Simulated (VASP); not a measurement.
# TiTc (Pm-3m) in VASP: further runs, part 4 of 4

VASP 6.6.1.

## (5) Electric field gradients, PBEsol (15.19 Å³/atom)

This run uses another cell than the first one, of 15.19 Å³/atom.

INCAR

```
SYSTEM = TiTc
ALGO = Normal
EDIFF = 1E-8
ENCUT = 520
GGA = PS
ISIF = 2
ISMEAR = -1
LASPH = .True.
LCHARG = .False.
LEFG = .True.
LREAL = .False.
LWAVE = .False.
NBANDS = 20
NELM = 100
PREC = Accurate
SIGMA = 0.08
```

KPOINTS

```
k-points
0
Gamma
  12 12 12
  0 0 0
```

POSCAR

```
TiTc
1.0
    3.1203323018      0.0000000000      0.0000000000
    0.0000000000      3.1203323018      0.0000000000
    0.0000000000      0.0000000000      3.1203323018
Ti Tc
1 1
Direct
    0.5000000000      0.5000000000      0.5000000000
    0.0000000000      0.0000000000      0.0000000000
```

Potentials or basis: VASP PAW PBE potentials, release 64 (Ti_sv, Tc_pv).

On the command line:

```
> cat potpaw_PBE.64/Ti_sv/POTCAR potpaw_PBE.64/Tc_pv/POTCAR > POTCAR
> mpirun -np 1 vasp_std > vasp.out
```

OUTCAR:

```text
SYSTEM = TiTc
   EDIFF = 1E-8
   ENCUT = 520
   GGA = PS
   ISIF = 2
   ISMEAR = -1
   LASPH = .True.
   LREAL = .False.
   NELM = 100
   PREC = Accurate

 ion  position               nearest neighbor table
   1  0.500  0.500  0.500-   2 2.70   2 2.70   2 2.70   2 2.70   2 2.70   2 2.70   2 2.70   2 2.70

   2  0.000  0.000  0.000-   1 2.70   1 2.70   1 2.70   1 2.70   1 2.70   1 2.70   1 2.70   1 2.70

  LATTYP: Found a simple cubic cell.
 ALAT       =     3.1203323018

  Lattice vectors:

 A1 = (   3.1203323018,   0.0000000000,   0.0000000000)
 A2 = (   0.0000000000,   3.1203323018,   0.0000000000)
 A3 = (   0.0000000000,   0.0000000000,   3.1203323018)

Analysis of symmetry for initial positions (statically):
=====================================================================
 Subroutine PRICEL returns:
 Original cell was already a primitive cell.

 Routine SETGRP: Setting up the symmetry group for a
 simple cubic supercell.

 Subroutine GETGRP returns: Found 48 space group operations
 (whereof 48 operations were pure point group operations)
 out of a pool of 48 trial point group operations.

The static configuration has the point symmetry O_h .

Analysis of symmetry for dynamics (positions and initial velocities):
=====================================================================
 Subroutine PRICEL returns:
 Original cell was already a primitive cell.

 Routine SETGRP: Setting up the symmetry group for a
 simple cubic supercell.

 Subroutine GETGRP returns: Found 48 space group operations
 (whereof 48 operations were pure point group operations)
 out of a pool of 48 trial point group operations.

The dynamic configuration has the point symmetry O_h .

 Subroutine INISYM returns: Found 48 space group operations
 (whereof 48 operations are pure point group operations),
 and found     1 'primitive' translations

----------------------------------------------------------------------------------------

                                     Primitive cell

  volume of cell :      30.3810

  direct lattice vectors                    reciprocal lattice vectors
     3.120332302  0.000000000  0.000000000     0.320478687  0.000000000  0.000000000
     0.000000000  3.120332302  0.000000000     0.000000000  0.320478687  0.000000000
     0.000000000  0.000000000  3.120332302     0.000000000  0.000000000  0.320478687

  length of vectors
     3.120332302  3.120332302  3.120332302     0.320478687  0.320478687  0.320478687

  position of ions in fractional coordinates (direct lattice)
     0.500000000  0.500000000  0.500000000
     0.000000000  0.000000000  0.000000000

  ion indices of the primitive-cell ions
   primitive index   ion index
                 1           1
                 2           2

----------------------------------------------------------------------------------------

 KPOINTS: k-points

Automatic generation of k-mesh.
 Grid dimensions read from file:
 generate k-points for:   12   12   12

[... 68 lines left out ...]
   NFREE  =      0    steps in history (QN), initial steepest desc. (CG)
   ISIF   =      2    stress and relaxation
   ISYM   =      2    0-nonsym 1-usesym 2-fastsym
   POTIM  = 0.5000    time-step for ionic-motion
   TEBEG  =    0.0;   TEEND  =   0.0 temperature during run
   PSTRESS=    0.0 pullay stress
   NELECT =      25.0000    total number of electrons
   NUPDOWN=      -1.0000    fix difference up-down
   EMIN   =  10.00;   EMAX   =-10.00  energy-range for DOS
   EFERMI =   0.00;   METHOD = LEGACY
   ISMEAR =    -1;   SIGMA  =   0.08  broadening in eV -4-tet -1-fermi 0-gaus
   EFERMI_NEDOS =   21; number of points for ismear=-14 and -15
   IALGO  =     38    algorithm
   IMIX   =      4    mixing-type and parameters
     AMIX     =   0.40;   BMIX     =  1.00
     AMIX_MAG =   1.60;   BMIX_MAG =  1.00
  volume/ion in A,a.u.               =      15.19       102.51
  Fermi-wavevector in a.u.,A,eV,Ry     =   1.534101  2.899031 32.020852  2.353466
  Thomas-Fermi vector in A             =   2.641076
   LORBIT       =      0    0 simple, 1 ext, 2 COOP (PROOUT), +10 PAW based schemes
   GGA     = PS    functional components
   LHFCALC =     F    Hartree Fock is set to
   AEXX    =    0.0000 exact exchange contribution
   IVDW    =     0    specifies the selected vdW correction
   LEPSILON=     F    determine dielectric tensor
   LRPA    =     F    only Hartree local field effects (RPA)
 non-spin polarized calculation
  energy-cutoff  :      520.00
  volume of cell :       30.38
 maximum number of plane-waves:       840
 NGX is ok and might be reduce to    24
   NGX = 11   NGY = 11   NGZ = 11

 number of electron      24.9999992 magnetization

 Free energy of the ion-electron system (eV)
  ---------------------------------------------------
  ext. energy  EPLUGINS =         0.00000000
  ---------------------------------------------------
  free energy    TOTEN  =       -20.54818949 eV

  energy without entropy =      -20.51394359  energy(sigma->0) =      -20.53106654

 E-fermi :  10.2151     XC(G=0): -12.9472

 val. band max:       10.1987679304   @ k =   0.2500   0.2500   0.0000
 cond. band min:      10.2278710710   @ k =   0.5000   0.0833   0.0833
 fundamental gap:      0.0291031406
 Fermi energy:        10.2151437290

 k-point     1 :       0.0000    0.0000    0.0000
  band No.  band energies     occupation
      1     -45.8813      2.00000
      2     -27.8267      2.00000
      3     -27.8267      2.00000
      4     -27.8267      2.00000
      5     -22.1172      2.00000
      6     -22.1172      2.00000
[... 541 lines left out ...]
     19      15.0768      0.00000
     20      21.0513      0.00000

 [... further k-points ...]

------------------------ aborting loop because EDIFF is reached ----------------------------------------

  FORCE on cell =-STRESS in cart. coord.  units (eV):
  Direction    XX          YY          ZZ          XY          YZ          ZX
  --------------------------------------------------------------------------------------
  -------------------------------------------------------------------------------------
  Total       -1.9297983     -1.9297983     -1.9297983     -0.0000000     -0.0000000      0.0000000
  in kB     -101.7700437   -101.7700437   -101.7700437     -0.0000000     -0.0000000      0.0000000
  external PRESSURE =    -101.7700437 kB  Pullay stress =       0.0000000 kB

 VOLUME and BASIS-vectors are now :
 -----------------------------------------------------------------------------
  energy-cutoff  :      520.00
  volume of cell :       30.38
      direct lattice vectors                 reciprocal lattice vectors
     3.120332302  0.000000000  0.000000000     0.320478687  0.000000000  0.000000000
     0.000000000  3.120332302  0.000000000     0.000000000  0.320478687  0.000000000
     0.000000000  0.000000000  3.120332302     0.000000000  0.000000000  0.320478687

 POSITION                                       TOTAL-FORCE (eV/Angst)
 -----------------------------------------------------------------------------------
      1.56017      1.56017      1.56017         0.000000      0.000000      0.000000
      0.00000      0.00000      0.00000         0.000000      0.000000      0.000000
 -----------------------------------------------------------------------------------
    total drift:                                0.000000      0.000000     -0.000000

  FREE ENERGIE OF THE ION-ELECTRON SYSTEM (eV)
  ---------------------------------------------------
  free  energy   TOTEN  =       -20.5481894860 eV

  energy  without entropy=      -20.5139435922  energy(sigma->0) =      -20.53106654

 Electric field gradients (V/A^2)
---------------------------------------------------------------------
 ion       V_xx      V_yy      V_zz      V_xy      V_xz      V_yz
---------------------------------------------------------------------
   1      -0.000    -0.000     0.000     0.000     0.000    -0.000
   2      -0.000    -0.000     0.000     0.000     0.000     0.000
---------------------------------------------------------------------

 Electric field gradients after diagonalization (V/A^2)
 (convention: |V_zz| > |V_xx| > |V_yy|)
----------------------------------------------------------------------
 ion       V_xx      V_yy      V_zz     asymmetry (V_yy - V_xx)/ V_zz
----------------------------------------------------------------------
   1      -0.000     0.000    -0.000      -1.491
   2      -0.000    -0.000     0.000       0.203
----------------------------------------------------------------------

           NMR quadrupolar parameters

 Cq : quadrupolar parameter    Cq=e*Q*V_zz/h
 eta: asymmetry parameters     (V_yy - V_xx)/ V_zz
 Q  : nuclear electric quadrupole moment in mb (millibarn)
----------------------------------------------------------------------
 ion       Cq(MHz)       eta       Q (mb)
----------------------------------------------------------------------
   1      -0.000      -1.491       1.000
   2       0.000       0.203       1.000
----------------------------------------------------------------------
```

OSZICAR:

```text
N       E                     dE             d eps       ncg     rms          rms(c)
DAV:   1     0.299440167076E+03    0.29944E+03   -0.13501E+04  3392   0.143E+03
DAV:   2    -0.359313153923E+01   -0.30303E+03   -0.29522E+03  3536   0.429E+02
DAV:   3    -0.220257559745E+02   -0.18433E+02   -0.18099E+02  5572   0.103E+02
DAV:   4    -0.226907063823E+02   -0.66495E+00   -0.66171E+00  4056   0.149E+01
DAV:   5    -0.227114383934E+02   -0.20732E-01   -0.20730E-01  4316   0.223E+00    0.183E+01
DAV:   6    -0.213111862102E+02    0.14003E+01   -0.95817E+00  3560   0.285E+01    0.107E+01
DAV:   7    -0.208759483100E+02    0.43524E+00   -0.91065E+00  3796   0.194E+01    0.485E+00
DAV:   8    -0.205456773584E+02    0.33027E+00   -0.13989E+00  3924   0.873E+00    0.150E+00
DAV:   9    -0.205489780257E+02   -0.33007E-02   -0.77293E-02  3904   0.210E+00    0.597E-01
DAV:  10    -0.205481210756E+02    0.85695E-03   -0.83948E-03  3896   0.943E-01    0.947E-02
DAV:  11    -0.205482904821E+02   -0.16941E-03   -0.68386E-04  4212   0.230E-01    0.780E-02
DAV:  12    -0.205481891425E+02    0.10134E-03   -0.36366E-04  3916   0.113E-01    0.156E-02
DAV:  13    -0.205481891487E+02   -0.61400E-08   -0.12864E-05  3864   0.332E-02    0.471E-03
DAV:  14    -0.205481895316E+02   -0.38294E-06   -0.18250E-06  3908   0.831E-03    0.202E-03
DAV:  15    -0.205481894798E+02    0.51842E-07   -0.24765E-07  4048   0.366E-03    0.374E-04
DAV:  16    -0.205481894860E+02   -0.61968E-08   -0.13615E-08  2560   0.116E-03
   1 F= -.20548189E+02 E0= -.20531067E+02  d E =-.342459E-01
```

stdout:

```text
POSCAR found type information on POSCAR TiTc
 POSCAR found :  2 types and       2 ions
 scaLAPACK will be used
 -----------------------------------------------------------------------------
|                                                                             |
|                                                                             |
|     You enforced a specific xc type in the INCAR file but a different       |
|     I HOPE YOU KNOW WHAT YOU ARE DOING!                                     |
|                                                                             |
 -----------------------------------------------------------------------------

 LDA part: xc-table for (Slater+PW92), standard interpolation
 POSCAR, INCAR and KPOINTS ok, starting setup
 FFT: planning ... GRIDC
 FFT: planning ... GRID_SOFT
 FFT: planning ... GRID
 WAVECAR not read
 entering main loop
ion   1

ion   2
```

Wall time 25 s (1 thread of Intel Xeon Platinum 8559C (Emerald Rapids), shared host); peak memory 0.17 GiB.

What came out:

- Free energy: -20.5482 eV
- Pressure: -10.2 GPa
- Band gap on the k mesh: zero (an odd number of electrons rules out a gap without spin polarisation)
- Largest electric field gradient by atom: under 0.05 V/Å² on every atom

Caveat: the cell stands under tension; the PAW data sets were made with another functional, which shifts forces and pressure a little.

## (6) Single point, PBEsol

This run uses another cell than the first one, of 15.04 Å³/atom.

POSCAR

```
TiTc
1.0
    3.1100000000      0.0000000000      0.0000000000
    0.0000000000      3.1100000000      0.0000000000
    0.0000000000      0.0000000000      3.1100000000
Ti Tc
1 1
Direct
    0.5000000000      0.5000000000      0.5000000000
    0.0000000000      0.0000000000      0.0000000000
```

INCAR.step1

```
PREC = Accurate ; ENCUT = 520
EDIFF = 1E-6 ; ISMEAR = -1
SIGMA = 0.08 ; LREAL = F
LASPH = T ; NELM = 100
ALGO = Normal ; ISIF = 2
LWAVE = F ; LCHARG = T
LMAXMIX = 4 ; GGA = PS
NBANDS = 20
```

KPOINTS.step1

```
regular mesh
0
Gamma
  12 12 12
```

INCAR.step2

```
PREC = Accurate ; ENCUT = 520
EDIFF = 1E-6 ; ISMEAR = -5
SIGMA = 0.08 ; LREAL = F
LASPH = T ; NELM = 100
ALGO = Normal ; ISIF = 2
LWAVE = F ; LCHARG = F
LMAXMIX = 4 ; GGA = PS
LORBIT = 11 ; NBANDS = 20
NEDOS = 2001 ; ICHARG = 11
```

KPOINTS.step2

```
regular mesh
0
Gamma
  18 18 18
```

Potentials or basis: VASP PAW PBE potentials, release 64 (Ti_sv, Tc_pv).

On the command line:

```
> cat potpaw_PBE.64/Ti_sv/POTCAR potpaw_PBE.64/Tc_pv/POTCAR > POTCAR
> cp INCAR.step1 INCAR
> cp KPOINTS.step1 KPOINTS
> mpirun -np 1 vasp_std > vasp.out
> cp INCAR.step2 INCAR
> cp KPOINTS.step2 KPOINTS
> mpirun -np 1 vasp_std > vasp.out
```

It took 50 s on 1 thread of Intel Xeon Platinum 8559C (Emerald Rapids), shared host; peak memory 0.24 GiB.

It converged, with:

```
Valence electrons inside the program's atomic spheres : Ti 10.37; Tc 12.03
```

Levels at points of the mesh, in eV from the Fermi level:
```
           k point  band 10  band 11  band 12  band 13  band 14  band 15  band 16  band 17
(0.00, 0.00, 0.00)    -3.92    -0.21    -0.21    -0.21     2.56     2.56     4.25     4.25
(0.50, 0.00, 0.00)    -2.20    -0.40    -0.40    -0.16     0.99     1.43     1.43     2.61
(0.50, 0.50, 0.00)    -1.93    -1.93     1.96     1.96     2.13     2.20     2.82     3.55
(0.50, 0.50, 0.50)    -2.37    -0.54    -0.54    -0.54     2.23     2.23     3.62     3.62
```

Caveat: the PAW data sets were made with another functional, which shifts forces and pressure a little.

## (7) Summary

```csv
task,cell,k mesh for the DOS,occupations for the DOS,gap on the mesh (eV),pressure (GPa)
electric field gradients,"a = 3.047 Å, 2 atoms",-,-,none,4.7
electric field gradients,"a = 3.089 Å, 2 atoms",-,-,none,-4.5
electric field gradients,"a = 3.110 Å, 2 atoms",-,-,none,-8.4
electric field gradients,"a = 3.120 Å, 2 atoms",-,-,none,-10.2
single point,"a = 3.110 Å, 2 atoms",18 × 18 × 18,tetrahedron,-,-
```

Alike in all rows: level PBEsol; potentials or basis VASP PAW PBE potentials, release 64 (Ti_sv, Tc_pv); no spin polarisation; k mesh 12 × 12 × 12; cutoff (eV) 520; smearing fermi-dirac 0.08 eV.

Caveats: the PAW data sets were made with another functional, which shifts forces and pressure a little; the cell stands under tension (at least some runs); the cell stands under pressure (at least some runs).

Absolute energies hang on the potentials; compare differences alone.

The gap in the log of VASP goes by the Fermi energy; the results here count the filled bands.